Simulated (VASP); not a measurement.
# Na2S: vacancies and antisites compared, part 5 of 14

Aim: formation energies of the vacancies and antisites of Na2S, in the two limits of its composition. The start is a cell from a database of measured crystal structures.

VASP 6.6.1, plane waves and PAW; the level of theory is named at each step.

So far. Step 2 (The host at zero pressure): The start already met the threshold, so nothing moved. Step 4 (The supercell without the defect): The perfect cell has a gap of 2.46 eV on this mesh, with its valence-band top at 0.451 eV, and charged states follow.

The database entry behind the starting cell differs from later determinations by our own check (about 0.15 % long), so it need not match the best structure at ambient conditions.

### Step 5. Reference Na

This step: PBE; plane waves and PAW (Na) (VASP 6.6.1).

System of this step: Na. Symmetry: Im-3m, No. 229, cubic system. Conventional cell: a = 4.230 Å, b = 4.230 Å, c = 4.230 Å, α = 90.00°, β = 90.00°, γ = 90.00°. Nearest to Na lie 8 Na at 3.66 Å.

The reference for Na is its crystal, relaxed at the cutoff of the large cell.

File INCAR:

```
SYSTEM = Na
PREC = Normal
ENCUT = 300
EDIFF = 1E-05
NELM = 120
ISMEAR = 1
SIGMA = 0.1
LREAL = Auto
ALGO = Fast
GGA = PE
NBANDS = 6
LORBIT = 11
LWAVE = .FALSE.
LCHARG = .FALSE.
KPAR = 8
IBRION = 2
NSW = 25
ISIF = 3
EDIFFG = -0.02
POTIM = 0.4
```

File POSCAR:

```
Na
1.0
   -2.1150000000      2.1150000000      2.1150000000
    2.1150000000     -2.1150000000      2.1150000000
    2.1150000000      2.1150000000     -2.1150000000
Na
1
Direct
    0.0000000000      0.0000000000      0.0000000000
```

File KPOINTS:

```
Automatic mesh
0
Gamma
9 9 9
0 0 0
```

PAW data sets: Na (PBE family, release 64).

Launch:

```bash
> mpirun -np 8 vasp_std
```

Output:

```text
[banner, memory and clock lines left out]
running    8 mpi-ranks, on    1 nodes
 distrk:  each k-point on    1 cores,    8 groups
 distr:  one band on    1 cores,    1 groups

 POSCAR found type information on POSCAR Na
 POSCAR found :  1 types and       1 ions
 [... a notice as in an earlier step ...]

|                                                                             |
|               ----> ADVICE to this user running VASP <----                  |
|                                                                             |
|     You have a (more or less) 'small supercell' and for smaller cells       |
|     it is recommended to use the reciprocal-space projection scheme!        |
|     The real-space optimization is not efficient for small cells and it     |
|     is also less accurate ...                                               |
|     Therefore, set LREAL=.FALSE. in the INCAR file.                         |
|                                                                             |

 LDA part: xc-table for (Slater+PW92), standard interpolation
 POSCAR, INCAR and KPOINTS ok, starting setup
 FFT: planning ... GRIDC
 FFT: planning ... GRID_SOFT
 FFT: planning ... GRID
 WAVECAR not read
 entering main loop
       N       E                     dE             d eps       ncg     rms          rms(c)
DAV:   1    -0.112024650282E+01   -0.11202E+01   -0.77635E+01   420   0.260E+01
DAV:   2    -0.131045095797E+01   -0.19020E+00   -0.18779E+00   564   0.465E+00
DAV:   3    -0.131108405704E+01   -0.63310E-03   -0.63310E-03   546   0.310E-01
DAV:   4    -0.131108686595E+01   -0.28089E-05   -0.28089E-05   564   0.144E-02
DAV:   5    -0.131108686719E+01   -0.12486E-08   -0.12436E-08   510   0.341E-04    0.205E-01
RMM:   6    -0.131107654668E+01    0.10321E-04   -0.39689E-05   420   0.298E-02    0.138E-01
RMM:   7    -0.131086812520E+01    0.20842E-03   -0.10882E-04   420   0.543E-02    0.795E-03
RMM:   8    -0.131086450093E+01    0.36243E-05   -0.12476E-06   327   0.442E-03
   1 F= -.13108645E+01 E0= -.13107943E+01  d E =-.131086E+01
 curvature:   0.00 expect dE= 0.000E+00 dE for cont linesearch  0.000E+00
 trial: gam= 0.00000 g(F)=  0.412E-65 g(S)=  0.293E-03 ort = 0.000E+00 (trialstep = 0.100E+01)
 search vector abs. value=  0.293E-03
 bond charge predicted
       N       E                     dE             d eps       ncg     rms          rms(c)
DAV:   1    -0.131112340893E+01   -0.25528E-03   -0.14011E-04   516   0.368E-02    0.233E-03
RMM:   2    -0.131112361309E+01   -0.20416E-06   -0.11253E-06   203   0.432E-03
   2 F= -.13111236E+01 E0= -.13110529E+01  d E =-.259112E-03
 ZBRENT: can't locate minimum, use default step
 trial-energy change:   -0.000259  1 .order   -0.000262   -0.000293   -0.000231
 step:   4.0000(harm=  4.7161)  dis= 0.00000  next Energy=    -1.311556 (dE=-0.691E-03)
 bond charge predicted
       N       E                     dE             d eps       ncg     rms          rms(c)
DAV:   1    -0.131155450456E+01   -0.43110E-03   -0.14066E-03   468   0.119E-01    0.704E-03
RMM:   2    -0.131155660040E+01   -0.20958E-05   -0.19628E-05   340   0.181E-02
   3 F= -.13115566E+01 E0= -.13114845E+01  d E =-.692099E-03
 curvature:  -2.27 expect dE=-0.261E-04 dE for cont linesearch -0.261E-04
 trial: gam=-0.15878 g(F)=  0.550E-66 g(S)=  0.115E-04 ort = 0.581E-04 (trialstep = 0.160E+01)
 search vector abs. value=  0.450E-06
 reached required accuracy - stopping structural energy minimisation
```

It took 1.8 s on 8 MPI ranks of AMD EPYC 7R43, shared host; peak memory 0.57 GiB.

From OUTCAR (step 5):

```text
   k-points           NKPTS =     35   k-points in BZ     NKDIM =     35   number of bands    NBANDS=      6

   ENCUT  =  300.0 eV  22.05 Ry    4.70 a.u.   5.17  5.17  5.17*2*pi/ulx,y,z

   NELECT =       1.0000    total number of electrons

 E-fermi :   0.5309

 k-point     1 :       0.0000    0.0000    0.0000
  band No.  band energies     occupation
      1      -2.6959      2.00000
      2      12.3375      0.00000
      3      12.3375      0.00000
      4      12.3375      0.00000
      5      13.3388      0.00000
      6      13.3388      0.00000

  Total       -0.0099628     -0.0099628     -0.0099628     -0.0000000     -0.0000000      0.0000000
  in kB       -0.4317779     -0.4317779     -0.4317779     -0.0000000     -0.0000000      0.0000000
  external PRESSURE =      -0.4317779 kB  Pullay stress =       0.0000000 kB

 POSITION                                       TOTAL-FORCE (eV/Angst)
 -----------------------------------------------------------------------------------
      0.00000      0.00000      0.00000         0.000000     -0.000000      0.000000
 -----------------------------------------------------------------------------------
    total drift:                                0.000000     -0.000000     -0.000000

  FREE ENERGIE OF THE ION-ELECTRON SYSTEM (eV)
  ---------------------------------------------------
  free  energy   TOTEN  =        -1.3115566004 eV

  energy  without entropy=       -1.3113402451  energy(sigma->0) =       -1.31148448

[... 2 parts as in an earlier step ...]

[... 14 further parts left out ...]
```

CONTCAR:

```
Na
   1.00000000000000
    -2.0985684539057674    2.0985684539057674    2.0985684539057674
     2.0985684539057674   -2.0985684539057674    2.0985684539057674
     2.0985684539057674    2.0985684539057674   -2.0985684539057674
  Na
     1
Direct
     0.0000000000000000    0.0000000000000000    0.0000000000000000
```

This run has no spin polarisation. Its electron count is odd, so without a moment it is a metal by construction. The k-mesh is coarse for a metal.

Relaxation path:

```csv
step,energy less that of the first step (eV),largest force (eV/Å),pressure (GPa),volume (Å³)
1,0.0000,0.0000,-0.21,37.84
2,-0.0003,0.0000,-0.17,37.62
3,-0.0007,0.0000,-0.04,36.97
```

```csv
"conventional cell, symmetrised",before,after,change
a (Å),4.230,4.197,-0.8 %
b (Å),4.230,4.197,-0.8 %
c (Å),4.230,4.197,-0.8 %
volume (Å³/atom),37.84,36.97,-2.3 %
```

The relaxed structure:

```
Na
1.0
    -2.09857    2.09857    2.09857
     2.09857   -2.09857    2.09857
     2.09857    2.09857   -2.09857
Na
1
Direct
  0.00000 0.00000 0.00000
```

Numbers from this step:

```yaml
electronic_cycles: 12
electrons: 1
free_energy_toten: -1.312 eV
energy_at_zero_smearing: -1.311 eV
fermi_energy: 0.5309 eV
labelled_metallic_from_the_levels_on_this_mesh: yes
```

The run ended after 3 ionic steps, 0.001 eV below its first step, once forces and stress met EDIFFG = -0.02.

Energy at zero smearing: -1.31148 eV.

### Step 6. Relaxing the atoms

This step: PBE; plane waves and PAW (S) (VASP 6.6.1).

System of this step: S8. The cell holds 8 atoms: 8 S. Cell: a = 14.000 Å, b = 14.500 Å, c = 11.000 Å, α = 90.0°, β = 90.0°, γ = 90.0°. Vacuum lies along a, b and c.

The reference for S is the S8 molecule, relaxed in a box at the cutoff of the large cell.

File INCAR:

```
SYSTEM = S
PREC = Normal
ENCUT = 300
EDIFF = 1E-05
NELM = 120
ISMEAR = 0
SIGMA = 0.01
LREAL = Auto
ALGO = Fast
GGA = PE
NBANDS = 32
LORBIT = 11
LWAVE = .FALSE.
LCHARG = .FALSE.
NCORE = 8
IBRION = 2
NSW = 30
ISIF = 2
EDIFFG = -0.03
POTIM = 0.4
MAXMIX = 40
ISYM = 0
```

File POSCAR:

```
S
1.0
   14.0000000000      0.0000000000      0.0000000000
    0.0000000000     14.5000000000      0.0000000000
    0.0000000000      0.0000000000     11.0000000000
S
8
Direct
    0.6692857100      0.5000000000      0.5454545500
    0.6197030800      0.6155753800      0.4545454500
    0.5000000000      0.6634482800      0.5454545500
    0.3802969200      0.6155753800      0.4545454500
    0.3307142900      0.5000000000      0.5454545500
    0.3802969200      0.3844246200      0.4545454500
    0.5000000000      0.3365517200      0.5454545500
    0.6197030800      0.3844246200      0.4545454500
```

File KPOINTS:

```
Automatic mesh
0
Gamma
1 1 1
0 0 0
```

Potentials, in the order of the species: S (PBE family, release 64).

Launch:

```bash
> mpirun -np 8 vasp_gam
```

Output:

```text
[banner, memory and clock lines left out]
running    8 mpi-ranks, on    1 nodes
 distrk:  each k-point on    8 cores,    1 groups
 distr:  one band on    8 cores,    1 groups

 POSCAR found type information on POSCAR S
 POSCAR found :  1 types and       8 ions
 [... a notice as in an earlier step ...]

 [... a notice as in an earlier step ...]

 LDA part: xc-table for (Slater+PW92), standard interpolation
 POSCAR, INCAR and KPOINTS ok, starting setup
 FFT: planning ... GRIDC
 FFT: planning ... GRID_SOFT
 FFT: planning ... GRID
 WAVECAR not read
 entering main loop
       N       E                     dE             d eps       ncg     rms          rms(c)
DAV:   1     0.379431648953E+03    0.37943E+03   -0.10527E+04    80   0.624E+02
DAV:   2     0.764835121052E+02   -0.30295E+03   -0.28868E+03   120   0.130E+02
DAV:   3    -0.260380898683E+02   -0.10252E+03   -0.10207E+03    88   0.862E+01
DAV:   4    -0.331214503505E+02   -0.70834E+01   -0.69824E+01    80   0.276E+01
DAV:   5    -0.332386392827E+02   -0.11719E+00   -0.11573E+00    88   0.383E+00    0.301E+01
RMM:   6    -0.329761464099E+02    0.26249E+00   -0.12619E-01    64   0.157E+00    0.179E+01
RMM:   7    -0.328598094280E+02    0.11634E+00   -0.35454E-01    64   0.248E+00    0.479E-01
RMM:   8    -0.328632304085E+02   -0.34210E-02   -0.38969E-02    67   0.100E+00    0.346E-01
RMM:   9    -0.328652202345E+02   -0.19898E-02   -0.11321E-02    72   0.453E-01    0.858E-02
RMM:  10    -0.328659572293E+02   -0.73699E-03   -0.16902E-03    75   0.196E-01    0.949E-02
RMM:  11    -0.328674628920E+02   -0.15057E-02   -0.51277E-04    65   0.909E-02    0.115E-01
RMM:  12    -0.328677006452E+02   -0.23775E-03   -0.16536E-04    62   0.456E-02    0.371E-02
RMM:  13    -0.328687108998E+02   -0.10103E-02   -0.35268E-04    57   0.526E-02    0.439E-02
RMM:  14    -0.328688263262E+02   -0.11543E-03   -0.56923E-05    55   0.273E-02    0.312E-02
RMM:  15    -0.328689754824E+02   -0.14916E-03   -0.20773E-05    44   0.156E-02    0.299E-02
RMM:  16    -0.328693817616E+02   -0.40628E-03   -0.34654E-05    47   0.168E-02    0.420E-03
RMM:  17    -0.328694931419E+02   -0.11138E-03   -0.84629E-06    40   0.917E-03    0.558E-03
RMM:  18    -0.328696255103E+02   -0.13237E-03   -0.12145E-05    35   0.840E-03    0.428E-03
RMM:  19    -0.328696439379E+02   -0.18428E-04   -0.24710E-06    27   0.495E-03    0.214E-03
RMM:  20    -0.328696647129E+02   -0.20775E-04   -0.23624E-06    27   0.497E-03    0.423E-04
RMM:  21    -0.328696693105E+02   -0.45976E-05   -0.92460E-07    24   0.400E-03
   1 F= -.32869669E+02 E0= -.32869669E+02  d E =-.328697E+02
 curvature:   0.00 expect dE= 0.000E+00 dE for cont linesearch  0.000E+00
 trial: gam= 0.00000 g(F)=  0.270E-01 g(S)=  0.000E+00 ort = 0.000E+00 (trialstep = 0.100E+01)
 search vector abs. value=  0.270E-01
 bond charge predicted
       N       E                     dE             d eps       ncg     rms          rms(c)
DAV:   1    -0.328783871613E+02   -0.87224E-02   -0.11102E+00    80   0.436E+00    0.105E+00
RMM:   2    -0.328822749555E+02   -0.38878E-02   -0.65759E-02    64   0.127E+00    0.102E+00
RMM:   3    -0.328836157710E+02   -0.13408E-02   -0.14182E-02    65   0.620E-01    0.221E-01
RMM:   4    -0.328834439848E+02    0.17179E-03   -0.25142E-03    68   0.278E-01    0.122E-01
RMM:   5    -0.328833893813E+02    0.54603E-04   -0.71208E-04    64   0.135E-01    0.103E-01
RMM:   6    -0.328837340611E+02   -0.34468E-03   -0.35270E-04    67   0.817E-02    0.335E-02
RMM:   7    -0.328839140578E+02   -0.18000E-03   -0.66048E-05    61   0.413E-02    0.182E-02
RMM:   8    -0.328840123792E+02   -0.98321E-04   -0.44023E-05    54   0.260E-02    0.101E-02
RMM:   9    -0.328840912743E+02   -0.78895E-04   -0.11599E-05    41   0.150E-02    0.284E-03
RMM:  10    -0.328841131794E+02   -0.21905E-04   -0.43555E-06    39   0.817E-03    0.319E-03
RMM:  11    -0.328841487928E+02   -0.35613E-04   -0.79360E-06    41   0.740E-03    0.258E-03
RMM:  12    -0.328841597366E+02   -0.10944E-04   -0.19768E-06    22   0.446E-03    0.183E-03
RMM:  13    -0.328841649804E+02   -0.52438E-05   -0.17565E-06    26   0.434E-03
   2 F= -.32884165E+02 E0= -.32884165E+02  d E =-.144957E-01
[...]
3 F= -.32884243E+02 E0= -.32884243E+02  d E =-.145736E-01
[...]
4 F= -.32885547E+02 E0= -.32885547E+02  d E =-.130434E-02
 ZBRENT: can't locate minimum, use default step
 trial-energy change:   -0.001304  1 .order   -0.001266   -0.001422   -0.001109
 step:   4.0617(harm=  4.6213)  dis= 0.01048  next Energy=   -32.887478 (dE=-0.324E-02)
 bond charge predicted
       N       E                     dE             d eps       ncg     rms          rms(c)
DAV:   1    -0.328843301034E+02    0.12166E-02   -0.61390E-01    64   0.311E+00    0.416E-01
RMM:   2    -0.328866381081E+02   -0.23080E-02   -0.27564E-02    64   0.842E-01    0.288E-01
RMM:   3    -0.328872276136E+02   -0.58951E-03   -0.70075E-03    65   0.424E-01    0.154E-01
RMM:   4    -0.328874194005E+02   -0.19179E-03   -0.20936E-03    82   0.202E-01    0.193E-01
RMM:   5    -0.328874188408E+02    0.55974E-06   -0.98994E-05    55   0.456E-02
   5 F= -.32887419E+02 E0= -.32887419E+02  d E =-.317597E-02
 curvature:  -2.39 expect dE=-0.546E-04 dE for cont linesearch -0.179E-04
 trial: gam=-0.05221 g(F)=  0.228E-04 g(S)=  0.000E+00 ort = 0.105E-03 (trialstep = 0.162E+01)
 search vector abs. value=  0.159E-04
 reached required accuracy - stopping structural energy minimisation
```

It took 13 s on 8 MPI ranks; peak memory 1 GiB.

Parts of OUTCAR (step 6):

```text
   k-points           NKPTS =      1   k-points in BZ     NKDIM =      1   number of bands    NBANDS=     32

   ENCUT  =  300.0 eV  22.05 Ry    4.70 a.u.  19.77 20.48 15.53*2*pi/ulx,y,z

   NELECT =      48.0000    total number of electrons

 E-fermi :  -5.7081

 k-point     1 :       0.0000    0.0000    0.0000
  band No.  band energies     occupation
    ...
     20      -6.1388      2.00000
     21      -6.1370      2.00000
     22      -5.8955      2.00000
     23      -5.8948      2.00000
     24      -5.7559      2.00000
     25      -2.4494      0.00000
     26      -2.4461      0.00000
     27      -2.0963      0.00000
     28      -1.2139      0.00000
     29      -1.2138      0.00000
    ...

  Total       -0.4569539     -0.4315136     -0.5786844      0.0009922     -0.0008878      0.0002094
  in kB       -0.3278644     -0.3096110     -0.4152060      0.0007119     -0.0006370      0.0001502
  external PRESSURE =      -0.3508938 kB  Pullay stress =       0.0000000 kB

 POSITION                                       TOTAL-FORCE (eV/Angst)
 -----------------------------------------------------------------------------------
      9.37941      7.24999      5.98450         0.006524      0.000033      0.006216
      8.68231      8.93156      5.01577         0.001240      0.007073      0.001979
      7.00000      9.62913      5.98395         0.000063      0.000437     -0.010082
      5.31768      8.93157      5.01577        -0.001275      0.007094      0.001885
      4.62059      7.25000      5.98450        -0.006566     -0.000094      0.006248
      5.31769      5.56844      5.01577        -0.001161     -0.007136      0.001996
      7.00000      4.87087      5.98396        -0.000028     -0.000403     -0.010198
      8.68232      5.56844      5.01577         0.001203     -0.007005      0.001957
 -----------------------------------------------------------------------------------
    total drift:                                0.000048     -0.000178      0.004644

  FREE ENERGIE OF THE ION-ELECTRON SYSTEM (eV)
  ---------------------------------------------------
  free  energy   TOTEN  =       -32.8874188408 eV

  energy  without entropy=      -32.8874188408  energy(sigma->0) =      -32.88741884

[... 1 part as in an earlier step ...]

[... 7 further parts left out ...]
```

CONTCAR:

```
S
   1.00000000000000
    14.0000000000000000    0.0000000000000000    0.0000000000000000
     0.0000000000000000   14.5000000000000000    0.0000000000000000
     0.0000000000000000    0.0000000000000000   11.0000000000000000
  S
     8
Direct
     0.6699580619703897    0.4999994679854551    0.5440458275090219
     0.6201650126155958    0.6159698243161054    0.4559792823428671
     0.5000002653088874    0.6640781316081572    0.5439955415924603
     0.3798342859507787    0.6159700448456007    0.4559791311754545
     0.3300418282840356    0.4999999535340992    0.5440457058805712
     0.3798346701537167    0.3840305167905746    0.4559790981768561
     0.5000002781055867    0.3359217872058861    0.5439960242506370
     0.6201655976110095    0.3840302737141220    0.4559793890721318
```

Relaxation path:

```csv
step,energy less that of the first step (eV),largest force (eV/Å)
1,0.0000,0.3010
2,-0.0145,0.0664
3,-0.0146,0.0691
4,-0.0159,0.0532
5,-0.0177,0.0102
```

The atoms that moved most (Å):

```csv
atom,dx,dy,dz,length
S3,0.000,0.009,-0.016,0.018
S7,0.000,-0.009,-0.016,0.018
S5,-0.009,0.000,-0.015,0.018
S1,0.009,0.000,-0.015,0.018
S8,0.006,-0.006,0.016,0.018
S4,-0.006,0.006,0.016,0.018
S2,0.006,0.006,0.016,0.018
S6,-0.006,-0.006,0.016,0.018
```

The relaxed structure:

```xyz
8
Lattice="14.0000 0.0000 0.0000 0.0000 14.5000 0.0000 0.0000 0.0000 11.0000" Properties=species:S:1:pos:R:3
S     9.3794    7.2500    5.9845
S     8.6823    8.9316    5.0158
S     7.0000    9.6291    5.9840
S     5.3177    8.9316    5.0158
S     4.6206    7.2500    5.9845
S     5.3177    5.5684    5.0158
S     7.0000    4.8709    5.9840
S     8.6823    5.5684    5.0158
```

This step gave:

* electronic cycles: 49
* electrons: 48
* free energy (TOTEN): -32.89 eV
* gap between the highest filled and lowest empty level: 3.306 eV

The run ended after 5 ionic steps, 0.018 eV below its first step, once the forces on the free atoms met EDIFFG = -0.03.

Energy at zero smearing: -32.88742 eV.

(Continued in part 6 of 14.)

[Lines on the potential files, build, host, timing and source positions are cut from VASP's logs without a mark.]

[Logs are printed without paths, hosts, clocks, repeated set-up lines and the standing remarks that a program may print on its own settings, such as how far it seeks lower states.]

[Hosts, paths, dates, database ids (printed as entryN), source tags and the programs' standing remarks are cut or masked in the printed files.]

[In band tables of VASP the shares of atoms and orbitals are scaled to a sum of 1 inside the atoms' spheres.]

[Runs that stopped without an error message from VASP are left out.]
